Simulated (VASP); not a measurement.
# YNi2B2C (I4/mmm) in VASP: single point with PBEsol

Aim: the single point of YNi2B2C with PBEsol.

Program: VASP 6.6.1. These are calculated values, not measurements. Logs are shortened: lines on timing, memory, paths and dates and some standing lists are left out, and cuts for length are marked.

### Step 1. Starting point

Symmetry: I4/mmm, No. 139, tetragonal system. Conventional cell: a = 3.502 Å, b = 3.502 Å, c = 10.329 Å, α = 90.00°, β = 90.00°, γ = 90.00°. Y (site symmetry 4/mmm) is surrounded by 4 C at 2.48 Å. Ni (site symmetry -4m2) has 4 B at 2.06 Å as nearest neighbours. B (site symmetry 4mm) is surrounded by 1 C at 1.49 Å. Around C (site symmetry 4/mmm) lie 2 B at 1.49 Å.

The cell is a database's computed one.

### Step 2. Single point, PBEsol

File INCAR:

```
ALGO = Fast
EDIFF = 1E-7
ENCUT = 520
GGA = PS
ISIF = 2
ISMEAR = 0
LASPH = True
LCHARG = True
LELF = True
LREAL = False
LVHAR = True
LWAVE = False
NBANDS = 30
NELM = 100
PREC = Accurate
SIGMA = 0.1
```

File KPOINTS:

```
k-points
0
Gamma
  14 14 14
```

File POSCAR:

```
YNi2B2C
1.0
   -1.7508421793      1.7508421793      5.1647319479
    1.7508421793     -1.7508421793      5.1647319479
    1.7508421793      1.7508421793     -5.1647319479
Y Ni B C
1 2 2 1
Direct
    0.5000000000      0.5000000000      0.0000000000
    0.7500000000      0.2500000000      0.5000000000
    0.2500000000      0.7500000000      0.5000000000
    0.1444835077      0.1444835077      0.0000000000
    0.8555164923      0.8555164923      0.0000000000
    0.0000000000      0.0000000000      0.0000000000
```

Potentials or basis: VASP PAW PBE potentials, release 64 (Y_sv, Ni, B, C).

Run with:

```sh
cat potpaw_PBE.64/Y_sv/POTCAR potpaw_PBE.64/Ni/POTCAR potpaw_PBE.64/B/POTCAR potpaw_PBE.64/C/POTCAR > POTCAR
mpirun -np 1 vasp_std > vasp.out
```

OUTCAR:

```text
EDIFF = 1E-7
   ENCUT = 520
   GGA = PS
   ISIF = 2
   ISMEAR = 0
   LASPH = True
   LREAL = False
   NELM = 100
   PREC = Accurate

 ion  position               nearest neighbor table
   1  0.500  0.500  0.000-   6 2.48   6 2.48   6 2.48   6 2.48   4 2.89   4 2.89   5 2.89   4 2.89
                             5 2.89   4 2.89   5 2.89   5 2.89   3 3.12   2 3.12   3 3.12   3 3.12
   2  0.750  0.250  0.500-   5 2.06   4 2.06   5 2.06   4 2.06   3 2.48   3 2.48   3 2.48   3 2.48
                             1 3.12   1 3.12   1 3.12   1 3.12
   3  0.250  0.750  0.500-   5 2.06   4 2.06   5 2.06   4 2.06   2 2.48   2 2.48   2 2.48   2 2.48
                             1 3.12   1 3.12   1 3.12   1 3.12
   4  0.144  0.144  0.000-   6 1.49   3 2.06   2 2.06   2 2.06   3 2.06   1 2.89   1 2.89   1 2.89
                             1 2.89
   5  0.856  0.856  0.000-   6 1.49   3 2.06   2 2.06   2 2.06   3 2.06   1 2.89   1 2.89   1 2.89
                             1 2.89
   6  0.000  0.000  0.000-   4 1.49   5 1.49   1 2.48   1 2.48   1 2.48   1 2.48

  LATTYP: Found a body centered tetragonal cell.
 ALAT       =     3.5016843586
 C/A-ratio  =     2.9498557945

  Lattice vectors:

 A1 = (  -1.7508421793,   1.7508421793,   5.1647319479)
 A2 = (   1.7508421793,  -1.7508421793,   5.1647319479)
 A3 = (   1.7508421793,   1.7508421793,  -5.1647319479)

Analysis of symmetry for initial positions (statically):
=====================================================================
 Subroutine PRICEL returns:
 Original cell was already a primitive cell.

 Routine SETGRP: Setting up the symmetry group for a
 body centered tetragonal supercell.

 Subroutine GETGRP returns: Found 16 space group operations
 (whereof 16 operations were pure point group operations)
 out of a pool of 16 trial point group operations.

The static configuration has the point symmetry D_4h.

Analysis of symmetry for dynamics (positions and initial velocities):
=====================================================================
 Subroutine PRICEL returns:
 Original cell was already a primitive cell.

 Routine SETGRP: Setting up the symmetry group for a
 body centered tetragonal supercell.

[... 106 lines left out ...]
   ISPIN  =      1    spin polarized calculation?
   LNONCOLLINEAR =      F non collinear calculations
   LSORBIT =      F    spin-orbit coupling
   LASPH  =      T    aspherical Exc in radial PAW
   ENCUT  =  520.0 eV  38.22 Ry    6.18 a.u.  10.65 10.65 10.65*2*pi/ulx,y,z
   NELM   =    100;   NELMIN=  2; NELMDL= -5     # of ELM steps
   EDIFF  = 0.1E-06   stopping-criterion for ELM
   LREAL  =      F    real-space projection
   EDIFFG = 0.1E-05   stopping-criterion for IOM
   NSW    =      0    number of steps for IOM
   IBRION =     -1    ionic relax: 0-MD 1-quasi-New 2-CG
   NFREE  =      0    steps in history (QN), initial steepest desc. (CG)
   ISIF   =      2    stress and relaxation
   ISYM   =      2    0-nonsym 1-usesym 2-fastsym
   POTIM  = 0.5000    time-step for ionic-motion
   TEBEG  =    0.0;   TEEND  =   0.0 temperature during run
   PSTRESS=    0.0 pullay stress
   NELECT =      41.0000    total number of electrons
   NUPDOWN=      -1.0000    fix difference up-down
   EMIN   =  10.00;   EMAX   =-10.00  energy-range for DOS
   EFERMI =   0.00;   METHOD = LEGACY
   ISMEAR =     0;   SIGMA  =   0.10  broadening in eV -4-tet -1-fermi 0-gaus
   EFERMI_NEDOS =   21; number of points for ismear=-14 and -15
   IALGO  =     68    algorithm
   IMIX   =      4    mixing-type and parameters
     AMIX     =   0.40;   BMIX     =  1.00
     AMIX_MAG =   1.60;   BMIX_MAG =  1.00
  volume/ion in A,a.u.               =      10.55        71.23
  Fermi-wavevector in a.u.,A,eV,Ry     =   1.416236  2.676297 27.289524  2.005723
  Thomas-Fermi vector in A             =   2.537591
   LORBIT       =      0    0 simple, 1 ext, 2 COOP (PROOUT), +10 PAW based schemes
   GGA     = PS    functional components
   LHFCALC =     F    Hartree Fock is set to
   AEXX    =    0.0000 exact exchange contribution
   IVDW    =     0    specifies the selected vdW correction
   LEPSILON=     F    determine dielectric tensor
   LRPA    =     F    only Hartree local field effects (RPA)
 non-spin polarized calculation
 RMM-DIIS sequential band-by-band and
 Gauss-broadening in eV      SIGMA  =   0.10
  energy-cutoff  :      520.00
  volume of cell :       63.33
 maximum number of plane-waves:      1731
 NGX is ok and might be reduce to    48
   NGX = 21   NGY = 21   NGZ = 21

 number of electron      41.0000008 magnetization

 Free energy of the ion-electron system (eV)
  ---------------------------------------------------
  ext. energy  EPLUGINS =         0.00000000
  ---------------------------------------------------
  free energy    TOTEN  =       -46.16487202 eV

  energy without entropy =      -46.14813866  energy(sigma->0) =      -46.15650534

 E-fermi :   7.4068     XC(G=0): -12.3569

 val. band max:        7.4060939838   @ k =  -0.3571   0.1429   0.0714
 cond. band min:       7.4130257820   @ k =  -0.1429  -0.2857   0.1429
 fundamental gap:      0.0069317981
 Fermi energy:         7.4068355935

 k-point     1 :       0.0000    0.0000    0.0000
  band No.  band energies     occupation
      1     -34.5618      2.00000
      2     -14.6983      2.00000
      3     -14.5381      2.00000
      4     -14.5381      2.00000
      5      -6.2792      2.00000
      6      -1.5537      2.00000
[... 781 lines left out ...]
     29      13.9470      0.00000
     30      15.4588      0.00000

 [... further k-points ...]
[... 5 lines left out ...]
  --------------------------------------------------------------------------------------
  -------------------------------------------------------------------------------------
  Total        0.0574819      0.0574819     -0.0223227      0.0000000      0.0000000      0.0000000
  in kB        1.4542540      1.4542540     -0.5647484      0.0000000      0.0000000      0.0000000
  external PRESSURE =       0.7812532 kB  Pullay stress =       0.0000000 kB

 VOLUME and BASIS-vectors are now :
 -----------------------------------------------------------------------------
  energy-cutoff  :      520.00
  volume of cell :       63.33
      direct lattice vectors                 reciprocal lattice vectors
    -1.750842179  1.750842179  5.164731948     0.000000000  0.285576853  0.096810445
     1.750842179 -1.750842179  5.164731948     0.285576853  0.000000000  0.096810445
     1.750842179  1.750842179 -5.164731948     0.285576853  0.285576853  0.000000000

 POSITION                                       TOTAL-FORCE (eV/Angst)
 -----------------------------------------------------------------------------------
      0.00000      0.00000      5.16473        -0.000000     -0.000000     -0.000000
      0.00000      1.75084      2.58237        -0.000000     -0.000000     -0.000000
      1.75084      0.00000      2.58237        -0.000000     -0.000000      0.000000
      0.00000      0.00000      1.49244         0.000000      0.000000      0.027773
      0.00000      0.00000      8.83703         0.000000      0.000000     -0.027773
      0.00000      0.00000      0.00000        -0.000000     -0.000000      0.000000
 -----------------------------------------------------------------------------------
    total drift:                                0.000000     -0.000000      0.000000

  FREE ENERGIE OF THE ION-ELECTRON SYSTEM (eV)
  ---------------------------------------------------
  free  energy   TOTEN  =       -46.1648720165 eV

  energy  without entropy=      -46.1481386558  energy(sigma->0) =      -46.15650534
```

Run time: 30 min. Hardware: 1 thread of AMD EPYC 9R45 (Zen 5), shared host; peak memory 0.71 GiB.

Results:

```yaml
Free_energy: -46.1649 eV
Pressure: 0.1 GPa
Largest_force: 0.028 eV/Å
Band_gap_on_the_k_mesh: none (metal or under the smearing width)
```

Forces on the atoms (eV/Å):
```
Y    0.000  0.000  0.000
Ni   0.000  0.000  0.000
Ni   0.000  0.000  0.000
B    0.000  0.000  0.028
B    0.000  0.000 -0.028
C    0.000  0.000  0.000
```

Levels at points of the mesh, in eV from the Fermi level:
```csv
k point,band 17,band 18,band 19,band 20,band 21,band 22,band 23,band 24
"(0.00, 0.00, 0.00)",-1.16,-1.16,-0.79,-0.79,-0.57,-0.55,0.41,3.95
"(0.50, 0.00, 0.00)",-2.20,-2.16,-2.15,-1.74,0.86,1.50,2.73,3.45
"(0.50, 0.50, 0.00)",-2.06,-1.74,-1.55,-1.55,-1.00,-0.04,1.74,3.50
"(0.50, 0.50, 0.50)",-1.37,-1.37,-1.23,-0.57,0.32,2.31,2.31,2.61
```

Caveat: the PAW data sets were made with another functional, which shifts forces and pressure a little. Spin polarisation is off, so any magnetic state and its effect on volume and gap are missing.
